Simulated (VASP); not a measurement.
# LiB18N18 (a cell with a defect) in VASP: a series of runs

LiB18N18 (a cell with a defect) is run at these levels: PBE; tasks: single point.

All numbers are computed with VASP 6.6.1; they aren't measurements. Logs are shortened: lines on timing, memory, paths and dates and some standing lists are left out, and cuts for length are marked.

### 1 The cell of the first run

The cell holds a defect, 37 atoms: a = 7.465 Å, b = 7.465 Å, c = 6.495 Å, α = 90.00°, β = 90.00°, γ = 120.00°.

### 2 Single point, PBE

The input, INCAR:

```
PREC = Accurate ; ENCUT = 520
EDIFF = 1E-6 ; ISMEAR = -1
SIGMA = 0.01 ; LREAL = Auto
LASPH = True ; NELM = 100
ALGO = Normal ; ISIF = 2
LWAVE = False ; LCHARG = True
GGA = PE ; LELF = True
LVHAR = True ; NBANDS = 98
NELECT = 146.0
```

The input, KPOINTS:

```
Automatic mesh
0
Gamma
  1 1 1
  0.25 0.25 0.25
```

The input, POSCAR:

```
LiB18N18
1.0
    7.4650312800      0.0000000000      0.0000000000
   -3.7325156400      6.4649067300      0.0000000000
    0.0000000000      0.0000000000      6.4954828800
B N Li
18 18 1
Direct
    0.1148120918      0.2195963622      0.2381088564
    0.2190369753      0.1122427639      0.7619995451
    0.1150582255      0.5540724947      0.2398368264
    0.2175071759      0.4449323277      0.7634550181
    0.1160684905      0.8873353073      0.2478308433
    0.2193603831      0.7793971685      0.7587321976
    0.4477288276      0.2185101903      0.2397581564
    0.5534480171      0.1127174808      0.7611210885
    0.4450202003      0.5524576222      0.2105735671
    0.5525145124      0.4425841113      0.7843155150
    0.4479989626      0.8873670170      0.2447579386
    0.5530317280      0.7818719142      0.7720488365
    0.7819836302      0.2201740968      0.2440499081
    0.8866375922      0.1135055819      0.7544966387
    0.7839524688      0.5536364482      0.2334754826
    0.8865888634      0.4454737122      0.7560044558
    0.7833956185      0.8885189284      0.2379307326
    0.8876766581      0.7803908410      0.7622167730
    0.1088471193      0.2233654808      0.7579174776
    0.2260425353      0.1096085419      0.2438820992
    0.1088431094      0.5568030832      0.7561296197
    0.2251711030      0.4425485346      0.2275650675
    0.1088153494      0.8900501183      0.7574409926
    0.2261295147      0.7763091116      0.2471411333
    0.4418698303      0.2226664761      0.7701809230
    0.5593918519      0.1094687100      0.2472763041
    0.4426020845      0.5565094982      0.7729075871
    0.5589481665      0.4434498624      0.2294105038
    0.4420143643      0.8902422325      0.7622355553
    0.5588691888      0.7746094738      0.2368050272
    0.7756425782      0.2235173778      0.7545195778
    0.8926500079      0.1095318200      0.2432194849
    0.7742806955      0.5564029228      0.7621802861
    0.8927110975      0.4427633869      0.2422743665
    0.7749727511      0.8895608615      0.7585275939
    0.8922410288      0.7758427475      0.2439327498
    0.5799507235      0.5969942276      0.4982776585
```

Potentials or basis: VASP PAW PBE potentials, release 64 (B, N, Li_sv).

The run is started by

```
cat potpaw_PBE.64/B/POTCAR potpaw_PBE.64/N/POTCAR potpaw_PBE.64/Li_sv/POTCAR > POTCAR
mpirun -np 1 vasp_std > vasp.out
```

OUTCAR:

```text
PREC = Accurate
   ENCUT = 520
   EDIFF = 1E-6
   ISMEAR = -1
   LREAL = Auto
   LASPH = True
   NELM = 100
   ISIF = 2
   GGA = PE
   NELECT = 146.0

 ion  position               nearest neighbor table
   1  0.115  0.220  0.238-  20 1.43  32 1.44  22 1.44
   2  0.219  0.112  0.762-  19 1.43  23 1.44  25 1.44
   3  0.115  0.554  0.240-  22 1.44  24 1.44  34 1.44
   4  0.218  0.445  0.763-  21 1.43  19 1.43  27 1.46
   5  0.116  0.887  0.248-  24 1.43  20 1.44  36 1.45
   6  0.219  0.779  0.759-  23 1.43  21 1.44  29 1.44
   7  0.448  0.219  0.240-  26 1.43  20 1.43  28 1.46
   8  0.553  0.113  0.761-  25 1.43  31 1.44  29 1.44
   9  0.445  0.552  0.211-  22 1.43  30 1.45  28 1.45  37 2.07
  10  0.553  0.443  0.784-  25 1.42  33 1.44  27 1.45  37 2.14
  11  0.448  0.887  0.245-  24 1.43  26 1.44  30 1.45
  12  0.553  0.782  0.772-  29 1.42  35 1.44  27 1.46  37 2.32
  13  0.782  0.220  0.244-  32 1.43  34 1.44  26 1.44
  14  0.887  0.114  0.754-  31 1.43  19 1.44  35 1.45
  15  0.784  0.554  0.233-  34 1.42  36 1.44  28 1.45
  16  0.887  0.445  0.756-  31 1.43  21 1.44  33 1.44
  17  0.783  0.889  0.238-  32 1.43  36 1.43  30 1.45
  18  0.888  0.780  0.762-  23 1.43  35 1.43  33 1.45
  19  0.109  0.223  0.758-   2 1.43   4 1.43  14 1.44
  20  0.226  0.110  0.244-   1 1.43   7 1.43   5 1.44
  21  0.109  0.557  0.756-   4 1.43  16 1.44   6 1.44
  22  0.225  0.443  0.228-   9 1.43   3 1.44   1 1.44
  23  0.109  0.890  0.757-  18 1.43   6 1.43   2 1.44
  24  0.226  0.776  0.247-   5 1.43  11 1.43   3 1.44
  25  0.442  0.223  0.770-  10 1.42   8 1.43   2 1.44
  26  0.559  0.109  0.247-   7 1.43  11 1.44  13 1.44
  27  0.443  0.557  0.773-  10 1.45   4 1.46  12 1.46  37 2.00
  28  0.559  0.443  0.229-   9 1.45  15 1.45   7 1.46  37 2.05
  29  0.442  0.890  0.762-  12 1.42   8 1.44   6 1.44
  30  0.559  0.775  0.237-   9 1.45  11 1.45  17 1.45
  31  0.776  0.224  0.755-  14 1.43  16 1.43   8 1.44
  32  0.893  0.110  0.243-  17 1.43  13 1.43   1 1.44
  33  0.774  0.556  0.762-  10 1.44  16 1.44  18 1.45
  34  0.893  0.443  0.242-  15 1.42   3 1.44  13 1.44
  35  0.775  0.890  0.759-  18 1.43  12 1.44  14 1.45
  36  0.892  0.776  0.244-  17 1.43  15 1.44   5 1.45
  37  0.580  0.597  0.498-  27 2.00  28 2.05   9 2.07  10 2.14  12 2.32

  LATTYP: Found a hexagonal cell.
 ALAT       =     7.4650312800
 C/A-ratio  =     0.8701213212

  Lattice vectors:

 A1 = (   7.4650312800,   0.0000000000,   0.0000000000)
 A2 = (  -3.7325156400,   6.4649067300,   0.0000000000)
 A3 = (   0.0000000000,   0.0000000000,   6.4954828800)

Analysis of symmetry for initial positions (statically):
=====================================================================
 Subroutine PRICEL returns:
 Original cell was already a primitive cell.

 Routine SETGRP: Setting up the symmetry group for a
 hexagonal supercell.

 Subroutine GETGRP returns: Found  1 space group operations
 (whereof  1 operations were pure point group operations)
 out of a pool of 24 trial point group operations.

The static configuration has the point symmetry C_1 .

Analysis of symmetry for dynamics (positions and initial velocities):
=====================================================================
 Subroutine PRICEL returns:
 Original cell was already a primitive cell.

 Routine SETGRP: Setting up the symmetry group for a
 hexagonal supercell.

 Subroutine GETGRP returns: Found  1 space group operations
 (whereof  1 operations were pure point group operations)
 out of a pool of 24 trial point group operations.

The dynamic configuration has the point symmetry C_1 .

 Subroutine INISYM returns: Found  1 space group operations
 (whereof  1 operations are pure point group operations),
 and found     1 'primitive' translations

----------------------------------------------------------------------------------------

                                     Primitive cell

  volume of cell :     313.4768

  direct lattice vectors                    reciprocal lattice vectors
     7.465031280  0.000000000  0.000000000     0.133957912  0.077340636  0.000000000
    -3.732515640  6.464906730  0.000000000     0.000000000  0.154681273  0.000000000
     0.000000000  0.000000000  6.495482880     0.000000000  0.000000000  0.153953142

  length of vectors
     7.465031280  7.465031281  6.495482880     0.154681273  0.154681273  0.153953142

  position of ions in fractional coordinates (direct lattice)
     0.114812092  0.219596362  0.238108856
     0.219036975  0.112242764  0.761999545
     0.115058226  0.554072495  0.239836826
     0.217507176  0.444932328  0.763455018
     0.116068490  0.887335307  0.247830843
     0.219360383  0.779397168  0.758732198
[... 29 lines left out ...]
     0.892241029  0.775842748  0.243932750
     0.579950723  0.596994228  0.498277659

  ion indices of the primitive-cell ions
   primitive index   ion index
                 1           1
                 2           2
                 3           3
                 4           4
                 5           5
                 6           6
[... 29 lines left out ...]
                36          36
                37          37

----------------------------------------------------------------------------------------

 KPOINTS: Automatic mesh

Automatic generation of k-mesh.
 Grid dimensions read from file:
 generate k-points for:    1    1    1

 Generating k-lattice:

  Cartesian coordinates                     Fractional coordinates (reciprocal lattice)
     0.133957912  0.077340636  0.000000000     1.000000000  0.000000000  0.000000000
     0.000000000  0.154681273  0.000000000     0.000000000  1.000000000  0.000000000
     0.000000000  0.000000000  0.153953142     0.000000000  0.000000000  1.000000000

  Length of vectors
     0.154681273  0.154681273  0.153953142

  Shift w.r.t. Gamma in fractional coordinates (k-lattice)
     0.250000000  0.250000000  0.250000000

 Subroutine IBZKPT returns following result:
 ===========================================

 Found      6 irreducible k-points:

 Following reciprocal coordinates:
            Coordinates               Weight
  0.250000  0.250000  0.250000      2.000000
 -0.250000  0.500000  0.250000      2.000000
  0.500000  0.250000  0.250000      2.000000
 -0.250000 -0.250000  0.250000      2.000000
  0.250000  0.500000  0.250000      2.000000
  0.500000 -0.250000  0.250000      2.000000
   k-points           NKPTS =      6   k-points in BZ     NKDIM =      6   number of bands    NBANDS=     98
   number of dos      NEDOS =    301   number of ions     NIONS =     37
   total plane-waves  NPLWV = 150528
   dimension x,y,z NGX =    56 NGY =   56 NGZ =   48
   dimension x,y,z NGXF=   112 NGYF=  112 NGZF=   96
   ions per type =              18  18   1
   NGX,Y,Z   is equivalent  to a cutoff of  12.47, 12.47, 12.29 a.u.
   NGXF,Y,Z  is equivalent  to a cutoff of  24.94, 24.94, 24.57 a.u.
 SYSTEM =  unknown system
   PREC   = accura    normal or accurate (medium, high low for compatibility)
   ISTART =      0    job   : 0-new  1-cont  2-samecut
   ICHARG =      2    charge: 1-file 2-atom 10-const
   ISPIN  =      1    spin polarized calculation?
   LNONCOLLINEAR =      F non collinear calculations
   LSORBIT =      F    spin-orbit coupling
   LASPH  =      T    aspherical Exc in radial PAW
   ENCUT  =  520.0 eV  38.22 Ry    6.18 a.u.  13.88 13.88 12.08*2*pi/ulx,y,z
   NELM   =    100;   NELMIN=  2; NELMDL= -5     # of ELM steps
   EDIFF  = 0.1E-05   stopping-criterion for ELM
   LREAL  =      T    real-space projection
   EDIFFG = 0.1E-04   stopping-criterion for IOM
   NSW    =      0    number of steps for IOM
   IBRION =     -1    ionic relax: 0-MD 1-quasi-New 2-CG
   NFREE  =      0    steps in history (QN), initial steepest desc. (CG)
   ISIF   =      2    stress and relaxation
   ISYM   =      2    0-nonsym 1-usesym 2-fastsym
   POTIM  = 0.5000    time-step for ionic-motion
   TEBEG  =    0.0;   TEEND  =   0.0 temperature during run
   PSTRESS=    0.0 pullay stress
   NELECT =     146.0000    total number of electrons
   NUPDOWN=      -1.0000    fix difference up-down
   EMIN   =  10.00;   EMAX   =-10.00  energy-range for DOS
   EFERMI =   0.00;   METHOD = LEGACY
   ISMEAR =    -1;   SIGMA  =   0.01  broadening in eV -4-tet -1-fermi 0-gaus
   EFERMI_NEDOS =   21; number of points for ismear=-14 and -15
   IALGO  =     38    algorithm
   IMIX   =      4    mixing-type and parameters
     AMIX     =   0.40;   BMIX     =  1.00
     AMIX_MAG =   1.60;   BMIX_MAG =  1.00
  volume/ion in A,a.u.               =       8.47        57.17
  Fermi-wavevector in a.u.,A,eV,Ry     =   1.268987  2.398039 21.909859  1.610329
  Thomas-Fermi vector in A             =   2.402053
   LORBIT       =      0    0 simple, 1 ext, 2 COOP (PROOUT), +10 PAW based schemes
   GGA     = PE    functional components
   LHFCALC =     F    Hartree Fock is set to
   AEXX    =    0.0000 exact exchange contribution
   IVDW    =     0    specifies the selected vdW correction
   LEPSILON=     F    determine dielectric tensor
   LRPA    =     F    only Hartree local field effects (RPA)
 non-spin polarized calculation
  energy-cutoff  :      520.00
  volume of cell :      313.48
 maximum number of plane-waves:      8452
   NGX = 27   NGY = 27   NGZ = 25

 number of electron     146.0000005 magnetization

 Free energy of the ion-electron system (eV)
  ---------------------------------------------------
  ext. energy  EPLUGINS =         0.00000000
  ---------------------------------------------------
  free energy    TOTEN  =      -323.25142234 eV

  energy without entropy =     -323.25142234  energy(sigma->0) =     -323.25142234

 E-fermi :   2.8001     XC(G=0): -10.3183

 val. band max:        2.5238629859   @ k =   0.2500   0.2500   0.2500
 cond. band min:       7.0855160714   @ k =  -0.2500  -0.2500   0.2500
 fundamental gap:      4.5616530854
 Fermi energy:         2.8000778414

 k-point     1 :       0.2500    0.2500    0.2500
  band No.  band energies     occupation
      1     -42.1022      2.00000
      2     -14.7980      2.00000
      3     -14.5418      2.00000
      4     -14.2906      2.00000
      5     -14.1513      2.00000
      6     -14.0495      2.00000
[... 517 lines left out ...]
     84       9.5149      0.00000
     85       9.8190      0.00000
 [bands above 85 left out]

------------------------ aborting loop because EDIFF is reached ----------------------------------------

  FORCE on cell =-STRESS in cart. coord.  units (eV):
  Direction    XX          YY          ZZ          XY          YZ          ZX
  --------------------------------------------------------------------------------------
  -------------------------------------------------------------------------------------
  Total       17.1664446     15.9068202      2.6354900     -1.0713569      0.0447330     -0.1265992
  in kB       87.7375697     81.2996387     13.4699696     -5.4756970      0.2286300     -0.6470478
  external PRESSURE =      60.8357260 kB  Pullay stress =       0.0000000 kB

 VOLUME and BASIS-vectors are now :
 -----------------------------------------------------------------------------
  energy-cutoff  :      520.00
  volume of cell :      313.48
      direct lattice vectors                 reciprocal lattice vectors
     7.465031280  0.000000000  0.000000000     0.133957912  0.077340636  0.000000000
    -3.732515640  6.464906730  0.000000000     0.000000000  0.154681273  0.000000000
     0.000000000  0.000000000  6.495482880     0.000000000  0.000000000  0.153953142

 POSITION                                       TOTAL-FORCE (eV/Angst)
 -----------------------------------------------------------------------------------
      0.03743      1.41967      1.54663        -0.192678      0.106111      0.000657
      1.21617      0.72564      4.94955         0.184581     -0.119366     -0.002315
     -1.20917      3.58203      1.55786        -0.203451      0.105533     -0.000924
     -0.03702      2.87645      4.95901         0.171047     -0.099494     -0.035851
     -2.44554      5.73654      1.60978        -0.190477      0.100579      0.006809
     -1.27158      5.03873      4.92833         0.193752     -0.134690      0.004947
[... 29 lines left out ...]
      3.76476      5.01575      1.58446         0.171381     -0.115070      0.007855
      2.10106      3.85951      3.23655         0.449402      0.520444      0.031159
 -----------------------------------------------------------------------------------
    total drift:                               -0.002656     -0.001100     -0.000723

  FREE ENERGIE OF THE ION-ELECTRON SYSTEM (eV)
  ---------------------------------------------------
  free  energy   TOTEN  =      -323.2514223364 eV

  energy  without entropy=     -323.2514223364  energy(sigma->0) =     -323.25142234
```

Wall time 3.2 min (1 thread of Intel Xeon 6975P-C (Granite Rapids), shared host); peak memory 0.43 GiB.

What came out:

- Free energy: -323.2514 eV
- Largest force: 0.688 eV/Å

Forces in eV/Å, atoms in the order of the input:
```
B   -0.193  0.106  0.001
B    0.185 -0.119 -0.002
B   -0.203  0.106 -0.001
B    0.171 -0.099 -0.036
B   -0.190  0.101  0.007
B    0.194 -0.135  0.005
B   -0.182  0.086  0.021
B    0.187 -0.134  0.009
B   -0.207  0.081  0.062
B    0.144 -0.117 -0.033
B   -0.204  0.099  0.027
B    0.133 -0.116  0.033
B   -0.207  0.101 -0.004
B    0.169 -0.110 -0.010
B   -0.164  0.088 -0.015
B    0.209 -0.123 -0.028
B   -0.203  0.082  0.006
B    0.183 -0.130 -0.008
N   -0.191  0.090 -0.034
N    0.168 -0.124  0.031
N   -0.210  0.092 -0.018
N    0.137 -0.149 -0.032
N   -0.192  0.099 -0.001
N    0.183 -0.138 -0.015
N   -0.185  0.052  0.029
N    0.172 -0.117 -0.001
N   -0.216  0.090 -0.052
N    0.159 -0.150  0.063
N   -0.197  0.106  0.023
N    0.149 -0.082  0.013
N   -0.206  0.096  0.009
N    0.170 -0.108  0.004
N   -0.178  0.113 -0.038
N    0.185 -0.126 -0.026
N   -0.190  0.088 -0.026
N    0.171 -0.115  0.008
Li   0.449  0.520  0.031
```

Caveat: the cell carries a net charge on a neutralising background, which shifts energy and pressure; the cell is charged against a uniform background, so pressure and absolute levels hang on convention; the cutoff is under 1.25 times the usual one of these potentials, so pressure, stress and relaxed cells hold a basis-set (Pulay) error.

### 3 Single point, PBE

The input, INCAR:

```
SYSTEM = LiB18N18
ALGO = Normal
EDIFF = 1E-6
ENCUT = 520
GGA = PE
ISIF = 2
ISMEAR = -1
LASPH = .TRUE.
LCHARG = .TRUE.
LELF = .TRUE.
LREAL = Auto
LVHAR = .TRUE.
LWAVE = .FALSE.
NBANDS = 98
NELECT = 146.0
NELM = 80
PREC = Accurate
SIGMA = 0.01
```

KPOINTS is that of step 2.

The input, POSCAR:

```
LiB18N18
1.0
    7.4650312800      0.0000000000      0.0000000000
   -3.7325156400      6.4649067300      0.0000000000
    0.0000000000      0.0000000000      6.4954828800
B N Li
18 18 1
Direct
    0.1139392870      0.2191313903      0.2375952687
    0.2188067461      0.1115275177      0.7619947726
    0.1151487017      0.5545682482      0.2446381631
    0.2173454904      0.4461901958      0.7720346728
    0.1151697797      0.8864646064      0.2477557142
    0.2197833275      0.7798377008      0.7587303502
    0.4489068326      0.2186068661      0.2335010388
    0.5536937919      0.1125869298      0.7558189423
    0.4501712234      0.5576140771      0.2110842297
    0.5565462821      0.4466291813      0.7844008050
    0.4484907586      0.8874935463      0.2399687643
    0.5542122535      0.7816652600      0.7633935908
    0.7823319023      0.2205697715      0.2440432881
    0.8856845212      0.1125542920      0.7543593125
    0.7839983946      0.5548449730      0.2399245797
    0.8864752017      0.4457147056      0.7612599542
    0.7829275362      0.8877325288      0.2382814378
    0.8869298249      0.7801336060      0.7621117770
    0.1096560969      0.2242584558      0.7581462519
    0.2266588286      0.1103307487      0.2436662569
    0.1089546320      0.5571860741      0.7625125170
    0.2279155242      0.4437177704      0.2367446776
    0.1091209399      0.8903885609      0.7573884946
    0.2262399710      0.7764282162      0.2470390623
    0.4427465391      0.2248965160      0.7620381874
    0.5597510274      0.1098261784      0.2424612656
    0.4426253219      0.5565814250      0.7729899521
    0.5590848158      0.4436500200      0.2297735253
    0.4423544841      0.8903692258      0.7558309506
    0.5600525950      0.7774124531      0.2279053039
    0.7756653274      0.2235090250      0.7544305928
    0.8929599206      0.1099107891      0.2430861614
    0.7765100099      0.5572586196      0.7704244769
    0.8930174356      0.4431729829      0.2471426728
    0.7757766384      0.8903008567      0.7580041532
    0.8929567432      0.7765473207      0.2440663811
    0.4032258835      0.4193214401      0.4980234818
```

Potentials or basis: VASP PAW PBE potentials, release 64 (B, N, Li_sv).

The run is started by

```
cat potpaw_PBE.64/B/POTCAR potpaw_PBE.64/N/POTCAR potpaw_PBE.64/Li_sv/POTCAR > POTCAR
mpirun -np 1 vasp_std > vasp.out
```

It took 3.5 min on 1 thread of Intel Xeon 6975P-C (Granite Rapids), shared host; peak memory 0.43 GiB.

It converged, with:

| Item | Value |
| --- | --- |
| Free energy | -323.2582 eV |
| Largest force | 0.685 eV/Å |

Forces on the atoms (eV/Å):
```
B   -0.178  0.150  0.008
B    0.189 -0.093 -0.008
B   -0.192  0.123  0.029
B    0.166 -0.068  0.020
B   -0.171  0.116  0.006
B    0.207 -0.103  0.006
B   -0.155  0.101 -0.026
B    0.213 -0.113 -0.027
B   -0.187  0.132  0.066
B    0.175 -0.054 -0.027
B   -0.195  0.120 -0.002
B    0.171 -0.096 -0.033
B   -0.193  0.134 -0.003
B    0.191 -0.096 -0.010
B   -0.163  0.117  0.025
B    0.213 -0.096  0.009
B   -0.183  0.119  0.000
B    0.195 -0.103 -0.002
N   -0.174  0.113 -0.013
N    0.192 -0.091  0.019
N   -0.196  0.120  0.018
N    0.149 -0.105  0.018
N   -0.178  0.113 -0.001
N    0.203 -0.087 -0.013
N   -0.172  0.104 -0.035
N    0.196 -0.094 -0.031
N   -0.162  0.147 -0.057
N    0.212 -0.083  0.064
N   -0.174  0.129 -0.011
N    0.182 -0.043 -0.036
N   -0.194  0.140  0.009
N    0.184 -0.097  0.002
N   -0.148  0.144  0.024
N    0.197 -0.093  0.002
N   -0.167  0.129 -0.041
N    0.184 -0.094  0.025
Li  -0.235 -0.643  0.026
```

Levels at points of the mesh, in eV from the Fermi level:
```
           k point  band 71  band 72  band 73  band 74  band 75  band 76
(0.25, 0.25, 0.25)    -0.64    -0.59    -0.30     4.27     4.37     4.59
```

Caveat: the cell carries a net charge on a neutralising background, which shifts energy and pressure; the cell is charged against a uniform background, so pressure and absolute levels hang on convention; the cutoff is under 1.25 times the usual one of these potentials, so pressure, stress and relaxed cells hold a basis-set (Pulay) error.
